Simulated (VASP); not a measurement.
# BaNbNO2 (P4/mmm) in VASP: further runs

Runs on BaNbNO2. Level: r2SCAN+U. Tasks: single point.

Everything below comes from runs of VASP 6.6.1. Logs are shortened: lines on timing, memory, paths and dates and some standing lists are left out, and cuts for length are marked.

## Step 1: The cell of the first run

It takes space group P4/mmm (No. 123, tetragonal). The conventional cell has a = 4.169 Å, b = 4.169 Å, c = 4.151 Å, α = 90.00°, β = 90.00°, γ = 90.00°. Within 3.9 Å of Ba (site symmetry 4/mmm) lie 8 O at 2.94 Å and 4 N at 2.95 Å and 8 Nb at 3.61 Å. Within 2.7 Å of Nb (site symmetry 4/mmm) lie 2 N at 2.08 Å and 4 O at 2.08 Å. Within 2.7 Å of N (site symmetry 4/mmm) lie 2 Nb at 2.08 Å. O (site symmetry mmm) has 2 Nb at 2.08 Å within 2.8 Å.

## Step 2: Single point, r2SCAN+U

Contents of POSCAR:

```
BaNbNO2
1.0
    4.1690000000      0.0000000000      0.0000000000
    0.0000000000      4.1690000000      0.0000000000
    0.0000000000      0.0000000000      4.1512100000
Ba Nb N O
1 1 1 2
Direct
    0.0000000000      0.0000000000      0.0000000000
    0.5000000000      0.5000000000      0.5000000000
    0.5000000000      0.5000000000      0.0000000000
    0.0000000000      0.5000000000      0.5000000000
    0.5000000000      0.0000000000      0.5000000000
```

Contents of INCAR.step1:

```
SYSTEM = BaNbNO2
ALGO = Normal
EDIFF = 1E-4
ENCUT = 520
GGA = PE
ISMEAR = 0
LASPH = .TRUE.
LCHARG = .FALSE.
LDAU = .TRUE.
LDAUJ = 0 0 0 0
LDAUL = -1 2 -1 -1
LDAUTYPE = 2
LDAUU = 0 4.5 0 0
LMAXMIX = 4
LREAL = .FALSE.
LWAVE = .TRUE.
NBANDS = 28
NELM = 150
PREC = Accurate
SIGMA = 0.01
```

Contents of INCAR.step2:

```
SYSTEM = BaNbNO2
ALGO = Normal
EDIFF = 1E-6
ENCUT = 520
ISIF = 2
ISMEAR = 0
ISTART = 1
LASPH = .TRUE.
LCHARG = .FALSE.
LDAU = .TRUE.
LDAUJ = 0 0 0 0
LDAUL = -1 2 -1 -1
LDAUPRINT = 1
LDAUTYPE = 2
LDAUU = 0 4.5 0 0
LMAXMIX = 4
LMIXTAU = .TRUE.
LREAL = .FALSE.
LWAVE = .FALSE.
METAGGA = R2SCAN
NBANDS = 28
NELM = 150
PREC = Accurate
SIGMA = 0.01
```

Contents of KPOINTS:

```
k-points
0
G
  6 6 6
  0 0 0
```

Potentials or basis: VASP PAW PBE potentials, release 64 (Ba_sv, Nb_sv, N, O).

The run is started by

```bash
$ cat potpaw_PBE.64/Ba_sv/POTCAR potpaw_PBE.64/Nb_sv/POTCAR potpaw_PBE.64/N/POTCAR potpaw_PBE.64/O/POTCAR > POTCAR
$ cp INCAR.step1 INCAR
$ mpirun -np 1 vasp_std > vasp.out
$ cp INCAR.step2 INCAR
$ mpirun -np 1 vasp_std > vasp.out
```

OUTCAR:

```text
SYSTEM = BaNbNO2
   EDIFF = 1E-6
   ENCUT = 520
   ISIF = 2
   ISMEAR = 0
   ISTART = 1
   LASPH = .TRUE.
   LREAL = .FALSE.
   METAGGA = R2SCAN
   NELM = 150
   PREC = Accurate

 ion  position               nearest neighbor table
   1  0.000  0.000  0.000-   4 2.94   5 2.94   4 2.94   5 2.94   4 2.94   4 2.94   5 2.94   5 2.94
                             3 2.95   3 2.95   3 2.95   3 2.95   2 3.61   2 3.61   2 3.61   2 3.61
   2  0.500  0.500  0.500-   3 2.08   3 2.08   5 2.08   4 2.08   5 2.08   4 2.08   1 3.61   1 3.61
                             1 3.61   1 3.61   1 3.61   1 3.61   1 3.61   1 3.61
   3  0.500  0.500  0.000-   2 2.08   2 2.08   1 2.95   1 2.95   1 2.95   1 2.95
   4  0.000  0.500  0.500-   2 2.08   2 2.08   1 2.94   1 2.94   1 2.94   1 2.94
   5  0.500  0.000  0.500-   2 2.08   2 2.08   1 2.94   1 2.94   1 2.94   1 2.94

  LATTYP: Found a simple tetragonal cell.
 ALAT       =     4.1690000000
 C/A-ratio  =     0.9957327896

  Lattice vectors:

 A1 = (   4.1690000000,   0.0000000000,   0.0000000000)
 A2 = (   0.0000000000,   4.1690000000,   0.0000000000)
 A3 = (   0.0000000000,   0.0000000000,   4.1512100000)

Analysis of symmetry for initial positions (statically):
=====================================================================
 Subroutine PRICEL returns:
 Original cell was already a primitive cell.

 Routine SETGRP: Setting up the symmetry group for a
 simple tetragonal supercell.

 Subroutine GETGRP returns: Found 16 space group operations
 (whereof 16 operations were pure point group operations)
 out of a pool of 16 trial point group operations.

The static configuration has the point symmetry D_4h.

Analysis of symmetry for dynamics (positions and initial velocities):
=====================================================================
 Subroutine PRICEL returns:
 Original cell was already a primitive cell.

 Routine SETGRP: Setting up the symmetry group for a
 simple tetragonal supercell.

 Subroutine GETGRP returns: Found 16 space group operations
 (whereof 16 operations were pure point group operations)
 out of a pool of 16 trial point group operations.

The dynamic configuration has the point symmetry D_4h.

 Subroutine INISYM returns: Found 16 space group operations
 (whereof 16 operations are pure point group operations),
 and found     1 'primitive' translations

----------------------------------------------------------------------------------------

                                     Primitive cell

  volume of cell :      72.1504

  direct lattice vectors                    reciprocal lattice vectors
     4.169000000  0.000000000  0.000000000     0.239865675  0.000000000  0.000000000
     0.000000000  4.169000000  0.000000000     0.000000000  0.239865675  0.000000000
     0.000000000  0.000000000  4.151210000     0.000000000  0.000000000  0.240893619

  length of vectors
     4.169000000  4.169000000  4.151210000     0.239865675  0.239865675  0.240893619

  position of ions in fractional coordinates (direct lattice)
     0.000000000  0.000000000  0.000000000
     0.500000000  0.500000000  0.500000000
     0.500000000  0.500000000  0.000000000
     0.000000000  0.500000000  0.500000000
     0.500000000  0.000000000  0.500000000

  ion indices of the primitive-cell ions
   primitive index   ion index
                 1           1
                 2           2
                 3           3
                 4           4
                 5           5

----------------------------------------------------------------------------------------

 KPOINTS: k-points

Automatic generation of k-mesh.
 Grid dimensions read from file:
 generate k-points for:    6    6    6

 Generating k-lattice:

  Cartesian coordinates                     Fractional coordinates (reciprocal lattice)
     0.039977613  0.000000000  0.000000000     0.166666667  0.000000000  0.000000000
     0.000000000  0.039977613  0.000000000     0.000000000  0.166666667  0.000000000
[... 57 lines left out ...]
   NELM   =    150;   NELMIN=  2; NELMDL=  0     # of ELM steps
   EDIFF  = 0.1E-05   stopping-criterion for ELM
   LREAL  =      F    real-space projection
   EDIFFG = 0.1E-04   stopping-criterion for IOM
   NSW    =      0    number of steps for IOM
   IBRION =     -1    ionic relax: 0-MD 1-quasi-New 2-CG
   NFREE  =      0    steps in history (QN), initial steepest desc. (CG)
   ISIF   =      2    stress and relaxation
   ISYM   =      2    0-nonsym 1-usesym 2-fastsym
   POTIM  = 0.5000    time-step for ionic-motion
   TEBEG  =    0.0;   TEEND  =   0.0 temperature during run
   PSTRESS=    0.0 pullay stress
   NELECT =      40.0000    total number of electrons
   NUPDOWN=      -1.0000    fix difference up-down
   EMIN   =  10.00;   EMAX   =-10.00  energy-range for DOS
   EFERMI =   0.00;   METHOD = LEGACY
   ISMEAR =     0;   SIGMA  =   0.01  broadening in eV -4-tet -1-fermi 0-gaus
   EFERMI_NEDOS =   21; number of points for ismear=-14 and -15
   IALGO  =     38    algorithm
   IMIX   =      4    mixing-type and parameters
     AMIX     =   0.40;   BMIX     =  1.00
     AMIX_MAG =   1.60;   BMIX_MAG =  1.00
  volume/ion in A,a.u.               =      14.43        97.38
  Fermi-wavevector in a.u.,A,eV,Ry     =   1.344875  2.541446 24.608713  1.808689
  Thomas-Fermi vector in A             =   2.472834
   LORBIT       =      0    0 simple, 1 ext, 2 COOP (PROOUT), +10 PAW based schemes
 LDA+U is selected, type is set to LDAUTYPE =  2
   angular momentum for each species LDAUL =    -1    2   -1   -1
   U (eV)           for each species LDAUU =   0.0  4.5  0.0  0.0
   J (eV)           for each species LDAUJ =   0.0  0.0  0.0  0.0
   METAGGA = R2SCAN    functional components
   LHFCALC =     F    Hartree Fock is set to
   AEXX    =    0.0000 exact exchange contribution
   IVDW    =     0    specifies the selected vdW correction
   LEPSILON=     F    determine dielectric tensor
   LRPA    =     F    only Hartree local field effects (RPA)
 non-spin polarized calculation
 Gauss-broadening in eV      SIGMA  =   0.01
  energy-cutoff  :      520.00
  volume of cell :       72.15
 maximum number of plane-waves:      1972
 NGX is ok and might be reduce to    32
   NGX = 15   NGY = 15   NGZ = 15

atom =   2  type =  2  l = 2

 onsite density matrix

spin component  1

  0.0854 -0.0000 -0.0000  0.0000 -0.0000
 -0.0000  0.1463 -0.0000  0.0000  0.0000
 -0.0000 -0.0000  0.2584  0.0000 -0.0000
  0.0000  0.0000  0.0000  0.1463 -0.0000
 -0.0000  0.0000 -0.0000 -0.0000  0.1833

spin component  2

  0.0854 -0.0000 -0.0000  0.0000 -0.0000
 -0.0000  0.1463 -0.0000  0.0000  0.0000
 -0.0000 -0.0000  0.2584  0.0000 -0.0000
  0.0000  0.0000  0.0000  0.1463 -0.0000
 -0.0000  0.0000 -0.0000 -0.0000  0.1833

 occupancies and eigenvectors

  o =  0.0854  v =  1.0000  0.0000  0.0000  0.0000  0.0000  0.0000  0.0000  0.0000  0.0000  0.0000      0.0000  0.0000  0.0000  0.0000  0.0000  0.0000  0.0000  0.0000  0.0000  0.0000
  o =  0.0854  v =  0.0000  0.0000  0.0000  0.0000  0.0000  1.0000  0.0000  0.0000  0.0000  0.0000      0.0000  0.0000  0.0000  0.0000  0.0000  0.0000  0.0000  0.0000  0.0000  0.0000
  o =  0.1463  v =  0.0000  0.9884  0.0000  0.1520  0.0000  0.0000  0.0000  0.0000  0.0000  0.0000      0.0000  0.0000  0.0000  0.0000  0.0000  0.0000  0.0000  0.0000  0.0000  0.0000
  o =  0.1463  v =  0.0000  0.0000  0.0000  0.0000  0.0000  0.0000  0.9884  0.0000  0.1520  0.0000      0.0000  0.0000  0.0000  0.0000  0.0000  0.0000  0.0000  0.0000  0.0000  0.0000
  o =  0.1463  v =  0.0000 -0.1520 -0.0000  0.9884 -0.0000  0.0000  0.0000  0.0000  0.0000  0.0000      0.0000  0.0000  0.0000  0.0000  0.0000  0.0000  0.0000  0.0000  0.0000  0.0000
  o =  0.1463  v =  0.0000  0.0000  0.0000  0.0000  0.0000  0.0000 -0.1520 -0.0000  0.9884 -0.0000      0.0000  0.0000  0.0000  0.0000  0.0000  0.0000  0.0000  0.0000  0.0000  0.0000
  o =  0.1833  v =  0.0000  0.0000  0.0000 -0.0000 -1.0000  0.0000  0.0000  0.0000  0.0000  0.0000      0.0000  0.0000  0.0000  0.0000  0.0000  0.0000  0.0000  0.0000  0.0000  0.0000
  o =  0.1833  v =  0.0000  0.0000  0.0000  0.0000  0.0000  0.0000  0.0000  0.0000 -0.0000 -1.0000      0.0000  0.0000  0.0000  0.0000  0.0000  0.0000  0.0000  0.0000  0.0000  0.0000
  o =  0.2584  v =  0.0000  0.0000  0.0000  0.0000  0.0000  0.0000  0.0000 -1.0000 -0.0000 -0.0000      0.0000  0.0000  0.0000  0.0000  0.0000  0.0000  0.0000  0.0000  0.0000  0.0000
  o =  0.2584  v =  0.0000  0.0000 -1.0000 -0.0000 -0.0000  0.0000  0.0000  0.0000  0.0000  0.0000      0.0000  0.0000  0.0000  0.0000  0.0000  0.0000  0.0000  0.0000  0.0000  0.0000

 number of electron      40.0000007 magnetization

 Free energy of the ion-electron system (eV)
  ---------------------------------------------------
  ext. energy  EPLUGINS =         0.00000000
  ---------------------------------------------------
  free energy    TOTEN  =       -81.33563610 eV

  energy without entropy =      -81.33563610  energy(sigma->0) =      -81.33563610

 E-fermi :   5.3501     XC(G=0): -11.6577

 val. band max:        5.2560883840   @ k =   0.0000   0.0000   0.0000
 cond. band min:       6.1902689879   @ k =   0.0000   0.0000   0.0000
 fundamental gap:      0.9341806039
 Fermi energy:         5.3501392509

 k-point     1 :       0.0000    0.0000    0.0000
  band No.  band energies     occupation
      1     -53.4580      2.00000
      2     -28.7743      2.00000
      3     -28.7743      2.00000
      4     -28.4399      2.00000
      5     -21.7753      2.00000
      6     -14.1514      2.00000
[... 733 lines left out ...]
     27      13.0933      0.00000
     28      13.2368      0.00000

 [... further k-points ...]

------------------------ aborting loop because EDIFF is reached ----------------------------------------

  FORCE on cell =-STRESS in cart. coord.  units (eV):
  Direction    XX          YY          ZZ          XY          YZ          ZX
  --------------------------------------------------------------------------------------
  -------------------------------------------------------------------------------------
  Total       -1.4590114     -1.4590114     -1.5568631      0.0000000      0.0000000      0.0000000
  in kB      -32.3989382    -32.3989382    -34.5718404      0.0000000      0.0000000      0.0000000
  external PRESSURE =     -33.1232390 kB  Pullay stress =       0.0000000 kB

 VOLUME and BASIS-vectors are now :
 -----------------------------------------------------------------------------
  energy-cutoff  :      520.00
  volume of cell :       72.15
      direct lattice vectors                 reciprocal lattice vectors
     4.169000000  0.000000000  0.000000000     0.239865675  0.000000000  0.000000000
     0.000000000  4.169000000  0.000000000     0.000000000  0.239865675  0.000000000
     0.000000000  0.000000000  4.151210000     0.000000000  0.000000000  0.240893619

 POSITION                                       TOTAL-FORCE (eV/Angst)
 -----------------------------------------------------------------------------------
      0.00000      0.00000      0.00000         0.000000      0.000000      0.000000
      2.08450      2.08450      2.07560         0.000000      0.000000      0.000000
      2.08450      2.08450      0.00000         0.000000      0.000000      0.000000
      0.00000      2.08450      2.07560         0.000000      0.000000      0.000000
      2.08450      0.00000      2.07560         0.000000      0.000000      0.000000
 -----------------------------------------------------------------------------------
    total drift:                                0.000000     -0.000000     -0.000000

  FREE ENERGIE OF THE ION-ELECTRON SYSTEM (eV)
  ---------------------------------------------------
  free  energy   TOTEN  =       -81.3356360963 eV

  energy  without entropy=      -81.3356360963  energy(sigma->0) =      -81.33563610
```

It took 94 s on 1 thread of Intel Xeon 6975P-C (Granite Rapids), shared host; peak memory 0.24 GiB.

Results:

| Property | Result |
| --- | --- |
| Free energy | -81.3356 eV |
| Pressure | -3.3 GPa |
| Band gap on the k mesh | 0.93 eV |

Levels at points of the mesh, in eV from the valence-band top:
| k point | band 16 | band 17 | band 18 | band 19 | band 20 | band 21 | band 22 | band 23 | band 24 | band 25 |
| --- | --- | --- | --- | --- | --- | --- | --- | --- | --- | --- |
| (0.00, 0.00, 0.00) | -2.63 | -2.63 | -0.15 | -0.15 | 0.00 | 0.93 | 0.94 | 0.94 | 3.88 | 3.89 |
| (0.50, 0.00, 0.00) | -3.68 | -3.64 | -1.53 | -0.95 | -0.22 | 1.19 | 3.20 | 3.20 | 4.39 | 5.72 |
| (0.50, 0.50, 0.00) | -4.30 | -2.03 | -0.55 | -0.31 | -0.31 | 3.22 | 3.22 | 4.07 | 6.11 | 6.63 |
| (0.00, 0.00, 0.50) | -3.42 | -2.77 | -2.77 | -1.99 | -1.99 | 1.19 | 4.04 | 4.52 | 4.52 | 5.79 |
| (0.50, 0.00, 0.50) | -3.48 | -2.88 | -2.83 | -2.72 | -0.38 | 3.22 | 4.44 | 4.46 | 4.79 | 6.74 |
| (0.50, 0.50, 0.50) | -3.94 | -3.94 | -1.96 | -0.16 | -0.16 | 4.33 | 5.09 | 5.09 | 5.19 | 5.19 |

Eigenvalues of the final occupation matrices:
| site | spin | trace | eigenvalues |
| --- | --- | --- | --- |
| site 2 d | 1 | 0.82 | 0.09 0.15 0.15 0.18 0.26 |
| site 2 d | 2 | 0.82 | 0.09 0.15 0.15 0.18 0.26 |

Caveat: the cell stands under tension; the PAW data sets were made with another functional, which shifts forces and pressure a little; spin-orbit coupling is left out, which moves the levels of the heavy elements.

[end of part 1 of 2]
